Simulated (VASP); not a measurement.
**CaHCl under changes of volume**

One of the cells (16.737 Å³/atom); the others are scaled copies at fixed shape and fractional positions:

```
CELL_PARAMETERS angstrom
3.81779 0.00000 0.00000
0.00000 3.81779 0.00000
0.00000 0.00000 6.88995
ATOMIC_POSITIONS crystal
Ca 0.50000 0.00000 0.80791
Ca 0.00000 0.50000 0.19209
Cl 0.50000 0.00000 0.34756
Cl 0.00000 0.50000 0.65244
H 0.50000 0.50000 0.00000
H 0.00000 0.00000 0.00000
```

| Property | Result |
| --- | --- |
| Program | VASP 6.6.1 |
| Functional | r2SCAN |
| Potentials or basis | VASP PAW PBE potentials, release 64 (Ca_sv, Cl, H) |
| Cutoff | 520 eV |
| k mesh | 6 × 6 × 4 |
| Occupations | gaussian, width 0.02 eV |
| Spin | no spin polarisation |

| volume (Å³/atom) | energy over the lowest point (meV/atom) | pressure (GPa) | gap on the mesh (eV) | largest force (eV/Å) |
| --- | --- | --- | --- | --- |
| 16.068 | 4.75 | 2.1 | 4.27 | 0.048 |
| 16.403 | ? | ? | ? | ? |
| 16.737 | 0.00 | -0.1 | 4.26 | 0.005 |
| 17.072 | 0.86 | -1.0 | 4.25 | 0.016 |
| 17.407 | 3.62 | -1.7 | 4.25 | 0.036 |

What does the run at 16.403 Å³/atom give?

Energy over the lowest point 1.21 meV/atom; pressure 1.0 GPa; gap on the mesh 4.27 eV; largest force 0.025 eV/Å.

Worked out: A Birch-Murnaghan fit of order 2 (a polynomial in V^(-2/3)) to the other rows has its minimum at 16.76 Å³/atom with B0 = V·E''(V) = 50 GPa at fixed shape and positions, which overstates the stiffness. It gives 1.22 meV/atom at 16.403 Å³/atom, against the run's 1.21, and -dE/dV = 1.1 GPa, against 1.0. 

Energies are extrapolated to zero smearing.

Caveats: the PAW data sets were made with another functional, which shifts forces and pressure a little.

A mesh can miss the band edges.

Cost: 5 timed runs behind this (r2SCAN equation of state; inputs of 6 atoms) needed 79 s to 1.9 min of wall time each (median 90 s), on 2 MPI ranks of Intel Xeon 6975P-C (Granite Rapids). Launch command: `mpirun -np 2 vasp_std > vasp.out`. The hosts were shared with other jobs.
